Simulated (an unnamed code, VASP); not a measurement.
## Two plane-wave programs on Ca2CuS2O2

run.py

```python
from ase.calculators.vasp import Vasp
from ase.dft.bandgap import bandgap
from ase.io import read

atoms = read('Ca2CuS2O2.cif')
calc = Vasp(
    directory='calc',
    xc='rpbe',
    pp='PBE',
    setups='minimal',
    prec='Accurate',
    encut=500,
    ediff=1e-06,
    ismear=0,
    sigma=0.1,
    lreal=False,
    lasph=True,
    nelm=80,
    algo='Normal',
    isif=2,
    lwave=False,
    lcharg=False,
    kpts=[7, 7, 4],
    gamma=True,
    nbands=34,
)
atoms.calc = calc

print('energy (eV):', atoms.get_potential_energy())
print('free energy (eV):', atoms.get_potential_energy(force_consistent=True))
print('forces (eV/A):')
print(atoms.get_forces())
print('stress (eV/A^3, Voigt):', atoms.get_stress())
print('Fermi level (eV):', calc.get_fermi_level())
gap, top, bottom = bandgap(calc)
print('band gap (eV):', gap, 'from (spin, k, band)', top, 'to', bottom)
```

The input Ca2CuS2O2.cif:

```cif
data_Ca2CuS2O2
_cell_length_a 3.86249900
_cell_length_b 3.86249900
_cell_length_c 7.74547400
_cell_angle_alpha 90.00000000
_cell_angle_beta 90.00000000
_cell_angle_gamma 90.00000000
_space_group_name_H-M_alt 'P1'
_space_group_name_Hall 'P 1'
_space_group_IT_number 1
loop_
_space_group_symop_operation_xyz
'x,y,z'
loop_
_atom_site_label
_atom_site_type_symbol
_atom_site_symmetry_multiplicity
_atom_site_Wyckoff_symbol
_atom_site_fract_x
_atom_site_fract_y
_atom_site_fract_z
_atom_site_occupancy
Cu1 Cu 1 a 0.0000000000 0.0000000000 0.5000000000 1
Ca1 Ca 1 a 0.5000000000 0.5000000000 0.2918880000 1
Ca2 Ca 1 a 0.5000000000 0.5000000000 0.7081120000 1
S1 S 1 a 0.0000000000 0.0000000000 0.1383120000 1
S2 S 1 a 0.0000000000 0.0000000000 0.8616880000 1
O1 O 1 a 0.5000000000 0.0000000000 0.5000000000 1
O2 O 1 a 0.0000000000 0.5000000000 0.5000000000 1
```

Contents of input.yaml:

```yaml
crystal:
  lattice:
    - [3.862499, 0.0, 0.0]
    - [0.0, 3.862499, 0.0]
    - [0.0, 0.0, 7.745474]
  atoms:
    - { symbol: Cu, position: [0.0, 0.0, 0.5] }
    - { symbol: Ca, position: [0.5, 0.5, 0.291888] }
    - { symbol: Ca, position: [0.5, 0.5, 0.708112] }
    - { symbol: S, position: [0.0, 0.0, 0.138312] }
    - { symbol: S, position: [0.0, 0.0, 0.861688] }
    - { symbol: O, position: [0.5, 0.0, 0.5] }
    - { symbol: O, position: [0.0, 0.5, 0.5] }
hamiltonian:
  xc: rpbe
  pseudopotentials: { kind: paw }
kpoints:
  mp_grid: { grid: [7, 7, 4] }
scf:
  occupations: { method: gaussian, width: 0.1 }
output:
  forces: true
  stress: true
  eigenvalues: true
  write_density: true
  write_potential: true
  elf: true
  volumetric_format: npy
```

The cell comes from a database or a generator and needn't be the stable form of this composition.

Alike in both runs: task single point; functional RPBE; k mesh 7 × 7 × 4; occupations gaussian, width 0.1 eV; no spin polarisation.

|  | VASP | unnamed code |
| --- | --- | --- |
| version | VASP 6.6.1 | unnamed code |
| potentials or method | VASP PAW PBE potentials, release 64 (Cu, Ca_pv, S, O) | unnamed-code PAW |
| plane-wave cutoff (eV) | 500 | 420 |
| valence electrons in the cell | 51 | 63 |

|  | VASP | unnamed code | unnamed code less VASP |
| --- | --- | --- | --- |
| gap on the k mesh at the Fermi level (eV) | none | none | - |
| pressure (GPa) | 3.2 | 3.2 | +0.01 |
| largest component of the traceless stress (GPa) | 0.77 | 0.38 | -0.395 |
| rms of the force components (eV/Å) | 0.030 | 0.007 | -0.0236 |

Atom by atom the forces differ by 0.036 eV/Å (rms over components). A gap of «none» marks a metal or a gap that the smearing closes. The functional is the same, so the differences come from potentials, cutoffs and numerics. The two sets of potentials don't hold the same shells in valence.

Caveats: an odd number of electrons without spin polarisation forces a metal; a magnetic or distorted state may lie lower; the run has no spin polarisation; semilocal functionals often make such compounds metallic where correlation or magnetic order opens a gap, which also shifts bond lengths; the PAW data sets were made with another functional, which shifts forces and pressure a little (VASP); the PAW data sets come from PBE, with cores solved anew for the run's functional, which leaves a small shift of forces and pressure (unnamed code). With open d or f shells a metallic result of RPBE can be an artefact of self-interaction; +U or a hybrid may open a gap.

Time and hardware:

- unnamed code: 5.7 s of wall time on 4 threads of an Intel Xeon at 2.5 GHz (Skylake/Cascade Lake), started by `dft run input.yaml --threads 4 --pin off --max-ram 11264MiB --backend cpu --events-out ev --progress --plain --runs-dir out`.

Each time is that of a single run on a shared host, so it is rough. A time includes anything else that the run computed. The unnamed code was a development build.
